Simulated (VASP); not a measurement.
# CsCu2I3: the band gap up a ladder of functionals, part 3 of 6

Which functional reproduces the measured band gap of CsCu2I3, and what does it cost? The start is a cell from a database of measured crystal structures.

VASP 6.6.1, plane waves and PAW; the level of theory is named at each step.

Still holding for the runs below: Spin-orbit coupling is off here; with elements this heavy it splits and shifts levels by tenths of an eV or more.

So far, least gap on mesh and path (eV): step 2 (bands, level LDA, k 2×2×3) 1.80; step 3 (bands, level PBEsol, k 2×2×3) 1.87.

## Step 4: Bands with r2SCAN, k 2×2×3

This step: r2SCAN; plane waves and PAW (Cs_sv, Cu, I) (VASP 6.6.1).

r2SCAN adds the kinetic-energy density, costs more than a GGA and is run with LASPH.

INCAR

```
SYSTEM = CsCu2I3
PREC = Accurate
ENCUT = 400
EDIFF = 1E-06
NELM = 100
ISMEAR = 0
SIGMA = 0.02
LREAL = .FALSE.
ALGO = Normal
METAGGA = R2SCAN
LASPH = .TRUE.
NBANDS = 80
LORBIT = 11
LWAVE = .FALSE.
LCHARG = .FALSE.
NCORE = 8
```

POSCAR

```
CsCu2I3
1.0
    5.2739500000     -6.5862500000      0.0000000000
    5.2739500000      6.5862500000      0.0000000000
    0.0000000000      0.0000000000      6.0971800000
Cs Cu I
2 4 6
Direct
    0.3278000000      0.6722000000      0.2500000000
    0.6722000000      0.3278000000      0.7500000000
    0.8510000000      0.8510000000      0.0000000000
    0.1490000000      0.1490000000      0.5000000000
    0.1490000000      0.1490000000      0.0000000000
    0.8510000000      0.8510000000      0.5000000000
    0.8796000000      0.1204000000      0.2500000000
    0.1204000000      0.8796000000      0.7500000000
    0.8360000000      0.5980000000      0.2500000000
    0.1640000000      0.4020000000      0.7500000000
    0.5980000000      0.8360000000      0.7500000000
    0.4020000000      0.1640000000      0.2500000000
```

KPOINTS

```
Automatic mesh
0
Gamma
2 2 3
0 0 0
```

KPOINTS_OPT

```
Line mode
12
Line-mode
Reciprocal
  0.00000000   0.00000000   0.00000000 GAMMA
  0.41030077   0.41030077   0.00000000 X

  0.41030077   0.41030077   0.00000000 X
  0.00000000   0.50000000   0.00000000 S

  0.00000000   0.50000000   0.00000000 S
  0.00000000   0.50000000   0.50000000 R

  0.00000000   0.50000000   0.50000000 R
  0.41030077   0.41030077   0.50000000 A

  0.41030077   0.41030077   0.50000000 A
  0.00000000   0.00000000   0.50000000 Z

  0.00000000   0.00000000   0.50000000 Z
  0.00000000   0.00000000   0.00000000 GAMMA

  0.00000000   0.00000000   0.00000000 GAMMA
 -0.50000000   0.50000000   0.00000000 Y

 -0.50000000   0.50000000   0.00000000 Y
 -0.41030077   0.58969923   0.00000000 X1

 -0.41030077   0.58969923   0.00000000 X1
 -0.41030077   0.58969923   0.50000000 A1

 -0.41030077   0.58969923   0.50000000 A1
 -0.50000000   0.50000000   0.50000000 T

 -0.50000000   0.50000000   0.50000000 T
 -0.50000000   0.50000000   0.00000000 Y

  0.00000000   0.00000000   0.50000000 Z
 -0.50000000   0.50000000   0.50000000 T
```

PAW data sets: Cs_sv, Cu and I (PBE family, release 64).

Run with:

```bash
> mpirun -np 8 vasp_std
```

Output:

```text
[banner, memory and clock lines left out]
running    8 mpi-ranks, on    1 nodes
[...]
[... a notice as in an earlier step ...]

 [... a notice as in an earlier step ...]

 LDA part: xc-table for (None), standard interpolation
 POSCAR, INCAR and KPOINTS ok, starting setup
[...]
entering main loop
       N       E                     dE             d eps       ncg     rms          rms(c)
DAV:   1     0.646115443715E+03    0.64612E+03   -0.33335E+04   960   0.102E+03
DAV:   2    -0.140780314437E+03   -0.78690E+03   -0.73224E+03  1000   0.273E+02
DAV:   3    -0.260009820394E+03   -0.11923E+03   -0.11535E+03  1232   0.129E+02
DAV:   4    -0.268440885102E+03   -0.84311E+01   -0.83814E+01  1384   0.355E+01
[...]
DAV:  18    -0.249500415262E+03    0.11845E-04   -0.85073E-06  1208   0.114E-02    0.900E-02
DAV:  19    -0.249500411196E+03    0.40661E-05   -0.12254E-05  1256   0.968E-03    0.320E-02
DAV:  20    -0.249500410997E+03    0.19915E-06   -0.95406E-07   816   0.672E-03
   1 F= -.24950041E+03 E0= -.24950041E+03  d E =-.134798E-29
 Start KPOINTS_OPT (optional k-point list driver)
k-point batch [1-6\144]
       N       E                     dE             ncg
DAV:   1     0.422251928129E+04    0.21730E+04      960
DAV:   2    -0.537368645500E+03   -0.47599E+04     1024
DAV:   3    -0.128682457346E+04   -0.74946E+03     1224
DAV:   4    -0.133784726503E+04   -0.51023E+02     1304
[...]
DAV:   8    -0.134011196256E+04   -0.35082E-04     1384
DAV:   9    -0.134011196390E+04   -0.13427E-05      880
DAV:  10    -0.134011196399E+04   -0.87077E-07      664
[...]
k-point batch [139-144\144]
       N       E                     dE             ncg
DAV:   1     0.422012635488E+04   -0.72904E+04      960
DAV:   2    -0.544189669710E+03   -0.47643E+04     1008
DAV:   3    -0.129358242517E+04   -0.74939E+03     1200
DAV:   4    -0.134658907171E+04   -0.53007E+02     1360
[...]
DAV:   8    -0.134879076750E+04   -0.37640E-04     1352
DAV:   9    -0.134879076912E+04   -0.16114E-05      984
DAV:  10    -0.134879076922E+04   -0.10604E-06      864
```

Run time: 7.8 min. Hardware: 8 MPI ranks of Intel Xeon 6975P-C (Granite Rapids), shared host; peak memory 1.7 GiB.

From OUTCAR (step 4):

```text
  Total       -0.3388935      0.1066073     -1.0009447      0.0000000      0.0000000      0.0000000
  in kB       -1.2818598      0.4032407     -3.7860594      0.0000000      0.0000000      0.0000000
  external PRESSURE =      -1.5548928 kB  Pullay stress =       0.0000000 kB

 POSITION                                       TOTAL-FORCE (eV/Angst)
 -----------------------------------------------------------------------------------
      5.27395      2.26830      1.52429         0.000000     -0.000306     -0.000000
      5.27395     -2.26830      4.57288         0.000000      0.000306     -0.000000
      8.97626      0.00000      0.00000         0.087944      0.000000      0.000000
      1.57164      0.00000      3.04859        -0.087944      0.000000      0.000000
      1.57164      0.00000      0.00000        -0.087944      0.000000     -0.000000
      8.97626      0.00000      3.04859         0.087944      0.000000     -0.000000
      5.27395     -5.00028      1.52429         0.000000     -0.202679      0.000000
      5.27395      5.00028      4.57288         0.000000      0.202679      0.000000
      7.56284     -1.56753      1.52429         0.061282      0.034665      0.000000
      2.98506      1.56753      4.57288        -0.061282     -0.034665     -0.000000
      7.56284      1.56753      4.57288         0.061282     -0.034665      0.000000
      2.98506     -1.56753      1.52429        -0.061282      0.034665     -0.000000
 -----------------------------------------------------------------------------------
    total drift:                               -0.000000     -0.000000     -0.000000

  FREE ENERGIE OF THE ION-ELECTRON SYSTEM (eV)
  ---------------------------------------------------
  free  energy   TOTEN  =      -249.5004109970 eV

  energy  without entropy=     -249.5004109970  energy(sigma->0) =     -249.50041100

[... 2 parts as in an earlier step ...]

[... 1 further part left out ...]
[key lines of the parts left out:]
E-fermi :   3.0216
```

The electronic bands at the labelled points (eV, zero at the valence-band top; v1 is the highest filled band, c1 the lowest empty one):

| point | v4 | v3 | v2 | v1 | c1 | c2 | c3 | c4 |
| --- | --- | --- | --- | --- | --- | --- | --- | --- |
| Γ | -0.67 | -0.21 | -0.19 | 0.00 | 2.49 | 3.32 | 3.41 | 3.43 |
| 0.55 of the way | -0.58 | -0.38 | -0.25 | -0.24 | 3.29 | 3.46 | 3.66 | 3.79 |
| X | -0.72 | -0.63 | -0.25 | -0.22 | 3.50 | 3.79 | 3.82 | 4.16 |
| 0.45 of the way | -0.69 | -0.54 | -0.24 | -0.21 | 3.54 | 3.66 | 3.77 | 3.94 |
| S | -0.61 | -0.50 | -0.25 | -0.11 | 3.44 | 3.60 | 3.64 | 3.68 |
| 0.55 of the way | -0.51 | -0.50 | -0.22 | -0.19 | 3.21 | 3.60 | 3.69 | 3.86 |
| R | -0.40 | -0.40 | -0.36 | -0.36 | 3.53 | 3.53 | 3.96 | 3.96 |
| 0.45 of the way | -0.46 | -0.46 | -0.34 | -0.34 | 3.75 | 3.75 | 4.00 | 4.00 |
| A | -0.47 | -0.47 | -0.31 | -0.31 | 4.11 | 4.11 | 4.18 | 4.18 |
| 0.55 of the way | -0.44 | -0.44 | -0.36 | -0.36 | 3.43 | 3.43 | 3.57 | 3.57 |
| Z | -0.39 | -0.39 | -0.36 | -0.36 | 3.11 | 3.11 | 3.35 | 3.35 |
| 0.45 of the way | -0.55 | -0.38 | -0.26 | -0.13 | 3.15 | 3.24 | 3.56 | 3.61 |
| Γ | -0.67 | -0.21 | -0.19 | 0.00 | 2.49 | 3.32 | 3.41 | 3.43 |
| 0.45 of the way | -0.69 | -0.47 | -0.20 | -0.10 | 3.04 | 3.46 | 3.57 | 3.67 |
| Y | -0.72 | -0.72 | -0.24 | -0.21 | 3.49 | 3.76 | 3.84 | 4.08 |
| 0.45 of the way | -0.72 | -0.68 | -0.24 | -0.21 | 3.49 | 3.77 | 3.84 | 4.10 |
| X1 | -0.72 | -0.63 | -0.25 | -0.22 | 3.50 | 3.79 | 3.82 | 4.16 |
| 0.45 of the way | -0.68 | -0.60 | -0.31 | -0.21 | 3.70 | 3.85 | 3.93 | 4.37 |
| A1 | -0.47 | -0.47 | -0.31 | -0.31 | 4.11 | 4.11 | 4.18 | 4.18 |
| 0.45 of the way | -0.46 | -0.46 | -0.31 | -0.31 | 4.15 | 4.15 | 4.28 | 4.28 |
| T | -0.46 | -0.46 | -0.31 | -0.31 | 4.16 | 4.16 | 4.34 | 4.34 |
| 0.55 of the way | -0.68 | -0.63 | -0.31 | -0.21 | 3.86 | 3.88 | 3.93 | 4.41 |
| Y | -0.72 | -0.72 | -0.24 | -0.21 | 3.49 | 3.76 | 3.84 | 4.08 |
| jump to Z | -0.39 | -0.39 | -0.36 | -0.36 | 3.11 | 3.11 | 3.35 | 3.35 |
| 0.45 of the way | -0.41 | -0.41 | -0.38 | -0.38 | 3.53 | 3.53 | 3.76 | 3.76 |
| T | -0.46 | -0.46 | -0.31 | -0.31 | 4.16 | 4.16 | 4.34 | 4.34 |

Of the projections kept (Cs, Cu, I), the largest for each band there; the rest of the weight can lie on other orbitals:

| point | v4 | v3 | v2 | v1 | c1 | c2 | c3 | c4 |
| --- | --- | --- | --- | --- | --- | --- | --- | --- |
| Γ | Cu 0.77 | Cu 0.64 | Cu 0.70 | Cu 0.67 | I 0.58 | Cu 0.49 | Cu 0.58 | Cu 0.67 |
| X | Cu 0.84 | Cu 0.78 | Cu 0.73 | Cu 0.73 | Cu 0.70 | I 0.64 | Cu 0.59 | I 0.50 |
| S | Cu 0.80 | Cu 0.74 | Cu 0.73 | Cu 0.69 | I 0.60 | Cu 0.55 | Cu 0.59 | Cu 0.70 |
| R | Cu 0.80 | Cu 0.80 | Cu 0.78 | Cu 0.78 | Cu 0.54 | Cu 0.54 | Cu 0.52 | Cu 0.52 |
| A | Cu 0.78 | Cu 0.78 | Cu 0.78 | Cu 0.78 | Cu 0.54 | Cu 0.54 | Cu 0.50 | Cu 0.50 |
| Z | Cu 0.79 | Cu 0.79 | Cu 0.78 | Cu 0.78 | Cu 0.51 | Cu 0.51 | Cu 0.56 | Cu 0.56 |

The gap is 2.49 eV, direct at Γ. Against LDA that is +0.69 eV; this run took 1.8 times the core time.

## Step 5: Bands with TB-mBJ, k 2×2×3

This step: TB-mBJ; plane waves and PAW (Cs_sv, Cu, I) (VASP 6.6.1).

TB-mBJ is a local potential fitted to gaps: it costs far less than a hybrid but gives no energy.

INCAR: that of step 4 with these lines changed.

```diff
@@ -4,3 +4,3 @@
 EDIFF = 1E-06
-NELM = 100
+NELM = 150
 ISMEAR = 0
@@ -9,3 +9,3 @@
 ALGO = Normal
-METAGGA = R2SCAN
+METAGGA = MBJ
 LASPH = .TRUE.
```

POSCAR is that of step 4.

KPOINTS is that of step 4.

KPOINTS_OPT is that of step 4.

Run with:

```bash
> mpirun -np 8 vasp_std
```

Output:

```text
[... set-up lines as in an earlier step ...]
 entering main loop
       N       E                     dE             d eps       ncg     rms          rms(c)
DAV:   1     0.404449676916E+04    0.40445E+04   -0.32073E+04   960   0.992E+02
DAV:   2     0.326959628875E+04   -0.77490E+03   -0.72315E+03  1000   0.263E+02
DAV:   3     0.315692079784E+04   -0.11268E+03   -0.10804E+03  1192   0.124E+02
DAV:   4     0.314906322250E+04   -0.78576E+01   -0.77974E+01  1448   0.339E+01
[...]
DAV:  72     0.316498698761E+04   -0.28570E-05   -0.56477E-12   488   0.192E-05    0.669E-06
DAV:  73     0.316498698405E+04   -0.35578E-05   -0.12375E-11   480   0.950E-06    0.382E-06
DAV:  74     0.316498698460E+04    0.54575E-06   -0.68969E-12   480   0.954E-06
   1 F= 0.31649870E+04 E0= 0.31649870E+04  d E =-.933746E-29
 Start KPOINTS_OPT (optional k-point list driver)
k-point batch [1-6\144]
       N       E                     dE             ncg
DAV:   1     0.465546998004E+04    0.26059E+04      960
DAV:   2    -0.436359173246E+02   -0.46991E+04     1024
DAV:   3    -0.765052626780E+03   -0.72142E+03     1208
DAV:   4    -0.811508649247E+03   -0.46456E+02     1288
[...]
DAV:   8    -0.813358320288E+03   -0.35676E-03     1352
DAV:   9    -0.813358333305E+03   -0.13017E-04      968
DAV:  10    -0.813358333754E+03   -0.44881E-06      744
[...]
k-point batch [139-144\144]
       N       E                     dE             ncg
DAV:   1     0.465256222705E+04   -0.68579E+04      960
DAV:   2    -0.478469480905E+02   -0.47004E+04     1000
DAV:   3    -0.771480885346E+03   -0.72363E+03     1208
DAV:   4    -0.818268977130E+03   -0.46788E+02     1344
[...]
DAV:   8    -0.820167186405E+03   -0.23115E-03     1384
DAV:   9    -0.820167195445E+03   -0.90406E-05     1080
DAV:  10    -0.820167195553E+03   -0.10732E-06      856
```

Elapsed: 4.1 min, on 8 MPI ranks; peak memory 1.7 GiB.

Parts of OUTCAR (step 5):

```text
  Total     -163.0714614   -161.5027278   -164.2916900      0.0000000      0.0000000      0.0000000
  in kB     -616.8155500   -610.8818368   -621.4310479      0.0000000      0.0000000      0.0000000
  external PRESSURE =    -616.3761449 kB  Pullay stress =       0.0000000 kB

 POSITION                                       TOTAL-FORCE (eV/Angst)
 -----------------------------------------------------------------------------------
      5.27395      2.26830      1.52429         0.000000      0.020254      0.000000
      5.27395     -2.26830      4.57288         0.000000     -0.020254      0.000000
      8.97626      0.00000      0.00000        -0.812015     -0.000000     -0.000000
      1.57164      0.00000      3.04859         0.812015     -0.000000     -0.000000
      1.57164      0.00000      0.00000         0.812015     -0.000000      0.000000
      8.97626      0.00000      3.04859        -0.812015     -0.000000      0.000000
      5.27395     -5.00028      1.52429         0.000000      1.619519     -0.000000
      5.27395      5.00028      4.57288         0.000000     -1.619519     -0.000000
      7.56284     -1.56753      1.52429        -1.037878     -1.086272     -0.000000
      2.98506      1.56753      4.57288         1.037878      1.086272     -0.000000
      7.56284      1.56753      4.57288        -1.037878      1.086272     -0.000000
      2.98506     -1.56753      1.52429         1.037878     -1.086272     -0.000000
 -----------------------------------------------------------------------------------
    total drift:                               -0.000000     -0.000000     -0.000000

  FREE ENERGIE OF THE ION-ELECTRON SYSTEM (eV)
  ---------------------------------------------------
  free  energy   TOTEN  =      3164.9869845984 eV

  energy  without entropy=     3164.9869845984  energy(sigma->0) =     3164.98698460

[... 2 parts as in an earlier step ...]

[... 1 further part left out ...]
[key lines of the parts left out:]
E-fermi :   3.7366
```

This functional is a potential without an energy, so its energies, forces and stress mean nothing and are not read.

The electronic bands at the labelled points (eV, zero at the valence-band top; v1 is the highest filled band, c1 the lowest empty one):

```
          point     v4     v3     v2     v1    c1    c2    c3    c4
              Γ  -0.55  -0.19  -0.17   0.00  2.94  3.58  3.70  3.72
0.55 of the way  -0.47  -0.32  -0.20  -0.17  3.60  3.75  4.00  4.09
              X  -0.58  -0.50  -0.20  -0.19  3.85  3.97  4.10  4.42
0.45 of the way  -0.54  -0.44  -0.20  -0.16  3.85  3.87  4.08  4.15
              S  -0.47  -0.42  -0.21  -0.08  3.69  3.84  3.89  4.03
0.55 of the way  -0.40  -0.40  -0.18  -0.14  3.55  3.87  3.92  4.11
              R  -0.30  -0.30  -0.27  -0.27  3.81  3.81  4.19  4.19
0.45 of the way  -0.35  -0.35  -0.25  -0.25  4.01  4.01  4.22  4.22
              A  -0.38  -0.38  -0.24  -0.24  4.32  4.32  4.37  4.37
0.55 of the way  -0.34  -0.34  -0.27  -0.27  3.72  3.72  3.86  3.86
              Z  -0.29  -0.29  -0.27  -0.27  3.43  3.43  3.65  3.65
0.45 of the way  -0.44  -0.29  -0.21  -0.09  3.45  3.54  3.82  3.93
              Γ  -0.55  -0.19  -0.17   0.00  2.94  3.58  3.70  3.72
0.45 of the way  -0.57  -0.37  -0.17  -0.08  3.38  3.76  3.83  3.96
              Y  -0.58  -0.56  -0.19  -0.18  3.85  3.94  4.10  4.35
0.45 of the way  -0.58  -0.54  -0.20  -0.18  3.85  3.95  4.10  4.37
             X1  -0.58  -0.50  -0.20  -0.19  3.85  3.97  4.10  4.42
0.45 of the way  -0.51  -0.44  -0.25  -0.17  4.01  4.04  4.19  4.58
             A1  -0.38  -0.38  -0.24  -0.24  4.32  4.32  4.37  4.37
0.45 of the way  -0.37  -0.37  -0.24  -0.24  4.34  4.34  4.46  4.46
              T  -0.37  -0.37  -0.24  -0.24  4.35  4.35  4.53  4.53
0.55 of the way  -0.51  -0.46  -0.25  -0.17  4.02  4.19  4.22  4.65
              Y  -0.58  -0.56  -0.19  -0.18  3.85  3.94  4.10  4.35
      jump to Z  -0.29  -0.29  -0.27  -0.27  3.43  3.43  3.65  3.65
0.45 of the way  -0.33  -0.33  -0.28  -0.28  3.79  3.79  4.02  4.02
              T  -0.37  -0.37  -0.24  -0.24  4.35  4.35  4.53  4.53
```

Of the projections kept (Cs, Cu, I), the largest for each band there; the rest of the weight can lie on other orbitals:

```csv
point,v4,v3,v2,v1,c1,c2,c3,c4
Γ,Cu 0.84,Cu 0.71,Cu 0.77,Cu 0.74,I 0.55,Cu 0.45,Cu 0.63,Cu 0.56
X,Cu 0.97,Cu 0.83,Cu 0.79,Cu 0.78,Cu 0.65,I 0.60,Cu 0.58,I 0.49
S,Cu 0.83,Cu 0.80,Cu 0.79,Cu 0.75,I 0.58,Cu 0.52,Cu 0.56,Cu 0.68
R,Cu 0.84,Cu 0.84,Cu 0.82,Cu 0.82,Cu 0.52,Cu 0.52,Cu 0.51,Cu 0.51
A,Cu 0.84,Cu 0.84,Cu 0.82,Cu 0.82,Cu 0.49,Cu 0.49,Cu 0.50,Cu 0.50
Z,Cu 0.83,Cu 0.83,Cu 0.83,Cu 0.83,Cu 0.50,Cu 0.50,Cu 0.54,Cu 0.54
```

The gap is 2.94 eV, direct at Γ. Against LDA that is +1.14 eV; the cost is about the same.

(Part 3 of 6 ends here.)

[Lines on the potential files, build, host, timing and source positions are cut from VASP's logs without a mark.]

[Logs are printed without paths, hosts, clocks, repeated set-up lines and the standing remarks that a program may print on its own settings, such as how far it seeks lower states.]

[Hosts, paths, dates, database ids (printed as entryN), source tags and the programs' standing remarks are cut or masked in the printed files.]

[A measured line is paired with the nearest computed mode of its activity, which favours agreement.]

[In band tables of VASP the shares of atoms and orbitals are scaled to a sum of 1 inside the atoms' spheres.]
